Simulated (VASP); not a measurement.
# Zr3Au (Pm-3n) in VASP: single point with PBE

Aim: the single point of Zr3Au with PBE.

All numbers are computed with VASP 6.6.1; they aren't measurements. Logs are shortened: lines on timing, memory, paths and dates and some standing lists are left out, and cuts for length are marked.

## (1) The crystal as given

Symmetry: Pm-3n, No. 223, cubic system. Conventional cell: a = 5.508 Å, b = 5.508 Å, c = 5.508 Å, α = 90.00°, β = 90.00°, γ = 90.00°. Around Zr (site symmetry -4m2) lie 2 Zr at 2.75 Å and 4 Au at 3.08 Å. Au (site symmetry m-3) is surrounded by 12 Zr at 3.08 Å.

The cell comes from a database or a generator and needn't be the stable form of this composition.

## (2) Single point, PBE

File INCAR:

```
ALGO = Fast ; EDIFF = 1E-7
ENCUT = 520 ; GGA = PE
ISIF = 2 ; ISMEAR = 0
LASPH = T ; LCHARG = T
LELF = T ; LREAL = F
LVHAR = T ; LWAVE = F
NBANDS = 57 ; NELM = 100
PREC = Accurate ; SIGMA = 0.1
```

File KPOINTS:

```
k-points
0
Gamma
  4 4 4
```

File POSCAR:

```
Zr3Au
1.0
    5.5080375700      0.0000000000      0.0000000000
    0.0000000000      5.5080375700      0.0000000000
    0.0000000000      0.0000000000      5.5080375700
Zr Au
6 2
Direct
    0.5000000000      0.2500000000      0.0000000000
    0.5000000000      0.7500000000      0.0000000000
    0.2500000000      0.0000000000      0.5000000000
    0.7500000000      0.0000000000      0.5000000000
    0.0000000000      0.5000000000      0.2500000000
    0.0000000000      0.5000000000      0.7500000000
    0.5000000000      0.5000000000      0.5000000000
    0.0000000000      0.0000000000      0.0000000000
```

Potentials or basis: VASP PAW PBE potentials, release 64 (Zr_sv, Au).

Command:

```console
> cat potpaw_PBE.64/Zr_sv/POTCAR potpaw_PBE.64/Au/POTCAR > POTCAR
> mpirun -np 1 vasp_std > vasp.out
```

OUTCAR:

```text
EDIFF = 1E-7
   ENCUT = 520
   GGA = PE
   ISIF = 2
   ISMEAR = 0
   LASPH = T
   LREAL = F
   NELM = 100
   PREC = Accurate

 ion  position               nearest neighbor table
   1  0.500  0.250  0.000-   2 2.75   2 2.75   8 3.08   7 3.08   7 3.08   8 3.08   4 3.37   3 3.37
                             4 3.37   3 3.37   6 3.37   5 3.37   6 3.37   5 3.37
   2  0.500  0.750  0.000-   1 2.75   1 2.75   8 3.08   7 3.08   7 3.08   8 3.08   4 3.37   3 3.37
                             4 3.37   3 3.37   6 3.37   5 3.37   6 3.37   5 3.37
   3  0.250  0.000  0.500-   4 2.75   4 2.75   8 3.08   8 3.08   7 3.08   7 3.08   2 3.37   2 3.37
                             1 3.37   1 3.37   5 3.37   6 3.37   6 3.37   5 3.37
   4  0.750  0.000  0.500-   3 2.75   3 2.75   8 3.08   8 3.08   7 3.08   7 3.08   2 3.37   2 3.37
                             1 3.37   1 3.37   5 3.37   6 3.37   6 3.37   5 3.37
   5  0.000  0.500  0.250-   6 2.75   6 2.75   8 3.08   7 3.08   8 3.08   7 3.08   3 3.37   4 3.37
                             3 3.37   4 3.37   1 3.37   1 3.37   2 3.37   2 3.37
   6  0.000  0.500  0.750-   5 2.75   5 2.75   8 3.08   7 3.08   8 3.08   7 3.08   3 3.37   4 3.37
                             3 3.37   4 3.37   1 3.37   1 3.37   2 3.37   2 3.37
   7  0.500  0.500  0.500-   1 3.08   2 3.08   3 3.08   4 3.08   5 3.08   6 3.08   1 3.08   2 3.08
                             3 3.08   4 3.08   5 3.08   6 3.08
   8  0.000  0.000  0.000-   1 3.08   2 3.08   3 3.08   4 3.08   5 3.08   6 3.08   3 3.08   4 3.08
                             5 3.08   6 3.08   1 3.08   2 3.08

  LATTYP: Found a simple cubic cell.
 ALAT       =     5.5080375700

  Lattice vectors:

 A1 = (   5.5080375700,   0.0000000000,   0.0000000000)
 A2 = (   0.0000000000,   5.5080375700,   0.0000000000)
 A3 = (   0.0000000000,   0.0000000000,   5.5080375700)

Analysis of symmetry for initial positions (statically):
=====================================================================
 Subroutine PRICEL returns:
 Original cell was already a primitive cell.

 Routine SETGRP: Setting up the symmetry group for a
 simple cubic supercell.

 Subroutine GETGRP returns: Found 48 space group operations
 (whereof 24 operations were pure point group operations)
 out of a pool of 48 trial point group operations.

The static configuration has the point symmetry T_h .
 The point group associated with its full space group is O_h .

Analysis of symmetry for dynamics (positions and initial velocities):
=====================================================================
 Subroutine PRICEL returns:
 Original cell was already a primitive cell.

 Routine SETGRP: Setting up the symmetry group for a
 simple cubic supercell.
[... 113 lines left out ...]
   PSTRESS=    0.0 pullay stress
   NELECT =      94.0000    total number of electrons
   NUPDOWN=      -1.0000    fix difference up-down
   EMIN   =  10.00;   EMAX   =-10.00  energy-range for DOS
   EFERMI =   0.00;   METHOD = LEGACY
   ISMEAR =     0;   SIGMA  =   0.10  broadening in eV -4-tet -1-fermi 0-gaus
   EFERMI_NEDOS =   21; number of points for ismear=-14 and -15
   IALGO  =     68    algorithm
   IMIX   =      4    mixing-type and parameters
     AMIX     =   0.40;   BMIX     =  1.00
     AMIX_MAG =   1.60;   BMIX_MAG =  1.00
  volume/ion in A,a.u.               =      20.89       140.96
  Fermi-wavevector in a.u.,A,eV,Ry     =   1.351410  2.553795 24.848453  1.826310
  Thomas-Fermi vector in A             =   2.478834
   LORBIT       =      0    0 simple, 1 ext, 2 COOP (PROOUT), +10 PAW based schemes
   GGA     = PE    functional components
   LHFCALC =     F    Hartree Fock is set to
   AEXX    =    0.0000 exact exchange contribution
   IVDW    =     0    specifies the selected vdW correction
   LEPSILON=     F    determine dielectric tensor
   LRPA    =     F    only Hartree local field effects (RPA)
 non-spin polarized calculation
 RMM-DIIS sequential band-by-band and
 Gauss-broadening in eV      SIGMA  =   0.10
  energy-cutoff  :      520.00
  volume of cell :      167.11
 maximum number of plane-waves:      4632
 NGX is ok and might be reduce to    42
   NGX = 21   NGY = 21   NGZ = 21

 number of electron      94.0000010 magnetization

 Free energy of the ion-electron system (eV)
  ---------------------------------------------------
  ext. energy  EPLUGINS =         0.00000000
  ---------------------------------------------------
  free energy    TOTEN  =       -60.44306842 eV

  energy without entropy =      -60.39544883  energy(sigma->0) =      -60.41925863

 E-fermi :   9.3356     XC(G=0): -11.5882

 val. band max:        9.3295336899   @ k =   0.2500   0.2500   0.0000
 cond. band min:       9.3367171791   @ k =   0.5000   0.5000   0.0000
 fundamental gap:      0.0071834892
 Fermi energy:         9.3355744956

 k-point     1 :       0.0000    0.0000    0.0000
  band No.  band energies     occupation
      1     -39.2038      2.00000
      2     -39.1279      2.00000
      3     -39.1279      2.00000
      4     -38.9075      2.00000
      5     -38.9075      2.00000
      6     -38.9075      2.00000
[... 589 lines left out ...]
     56      11.3512      0.00000
     57      11.3512      0.00000

------------------------ aborting loop because EDIFF is reached ----------------------------------------

  FORCE on cell =-STRESS in cart. coord.  units (eV):
  Direction    XX          YY          ZZ          XY          YZ          ZX
  --------------------------------------------------------------------------------------
  -------------------------------------------------------------------------------------
  Total        0.9010249      0.9010249      0.9010249      0.0000000     -0.0000000     -0.0000000
  in kB        8.6388653      8.6388653      8.6388653      0.0000000     -0.0000000     -0.0000000
  external PRESSURE =       8.6388653 kB  Pullay stress =       0.0000000 kB

 VOLUME and BASIS-vectors are now :
 -----------------------------------------------------------------------------
  energy-cutoff  :      520.00
  volume of cell :      167.11
      direct lattice vectors                 reciprocal lattice vectors
     5.508037570  0.000000000  0.000000000     0.181552865  0.000000000  0.000000000
     0.000000000  5.508037570  0.000000000     0.000000000  0.181552865  0.000000000
     0.000000000  0.000000000  5.508037570     0.000000000  0.000000000  0.181552865

 POSITION                                       TOTAL-FORCE (eV/Angst)
 -----------------------------------------------------------------------------------
      2.75402      1.37701      0.00000         0.000000     -0.000000      0.000000
      2.75402      4.13103      0.00000        -0.000000      0.000000     -0.000000
      1.37701      0.00000      2.75402        -0.000000      0.000000     -0.000000
      4.13103      0.00000      2.75402         0.000000     -0.000000     -0.000000
      0.00000      2.75402      1.37701         0.000000     -0.000000     -0.000000
      0.00000      2.75402      4.13103        -0.000000     -0.000000      0.000000
      2.75402      2.75402      2.75402         0.000000     -0.000000     -0.000000
      0.00000      0.00000      0.00000         0.000000     -0.000000     -0.000000
 -----------------------------------------------------------------------------------
    total drift:                                0.000000     -0.000000     -0.000000

  FREE ENERGIE OF THE ION-ELECTRON SYSTEM (eV)
  ---------------------------------------------------
  free  energy   TOTEN  =       -60.4430684246 eV

  energy  without entropy=      -60.3954488324  energy(sigma->0) =      -60.41925863
```

OSZICAR:

```text
N       E                     dE             d eps       ncg     rms          rms(c)
DAV:   1     0.978624155402E+03    0.97862E+03   -0.49291E+04  1140   0.164E+03
DAV:   2     0.211897831698E+02   -0.95743E+03   -0.93195E+03  1246   0.477E+02
DAV:   3    -0.572445968818E+02   -0.78434E+02   -0.74832E+02  1808   0.102E+02
[... 17 lines left out ...]
RMM:  21    -0.604430673721E+02   -0.94208E-06   -0.80006E-06  1604   0.763E-03    0.561E-04
RMM:  22    -0.604430679124E+02   -0.54035E-06   -0.44003E-06  1476   0.608E-03    0.437E-04
RMM:  23    -0.604430681865E+02   -0.27409E-06   -0.24430E-06  1371   0.504E-03    0.383E-04
RMM:  24    -0.604430683313E+02   -0.14481E-06   -0.17300E-06  1300   0.446E-03    0.193E-04
RMM:  25    -0.604430684246E+02   -0.93281E-07   -0.99559E-07  1161   0.382E-03
   1 F= -.60443068E+02 E0= -.60419259E+02  d E =-.476196E-01
```

stdout:

```text
POSCAR found type information on POSCAR ZrAu
[... 48 lines left out ...]
 num prob  num prob  num prob  num prob  num prob  num prob  num prob  num prob  num prob  num prob  num prob  num prob  num prob  num prob  num prob  num prob  num prob  num prob  num prob  num prob  num prob  num prob  num prob  num prob  num prob  num prob  num prob  num prob  num prob  num prob  num prob  num prob  num prob  num prob  num prob  num prob  num prob  num prob  num prob  num prob  num prob RMM:  23    -0.604430681865E+02   -0.27409E-06   -0.24430E-06  1371   0
```

It took 2.3 min on 1 thread of AMD EPYC 9R14 (Zen 4), shared host; peak memory 0.27 GiB.

Results:

- Free energy: -60.4431 eV
- Pressure: 0.9 GPa
- Band gap on the k mesh: none (metal or under the smearing width)

Levels at points of the mesh, in eV from the Fermi level:
```tsv
k point	band 46	band 47	band 48	band 49	band 50	band 51
(0.00, 0.00, 0.00)	-0.61	-0.61	-0.61	-0.54	0.95	0.95
(0.50, 0.00, 0.00)	0.13	0.19	0.19	0.44	0.44	0.59
(0.50, 0.50, 0.00)	-0.51	-0.08	0.00	1.04	1.04	1.76
(0.50, 0.50, 0.50)	-0.20	-0.20	-0.20	1.59	1.59	1.59
```

Spin-orbit coupling is left out, which matters for the levels of Au.
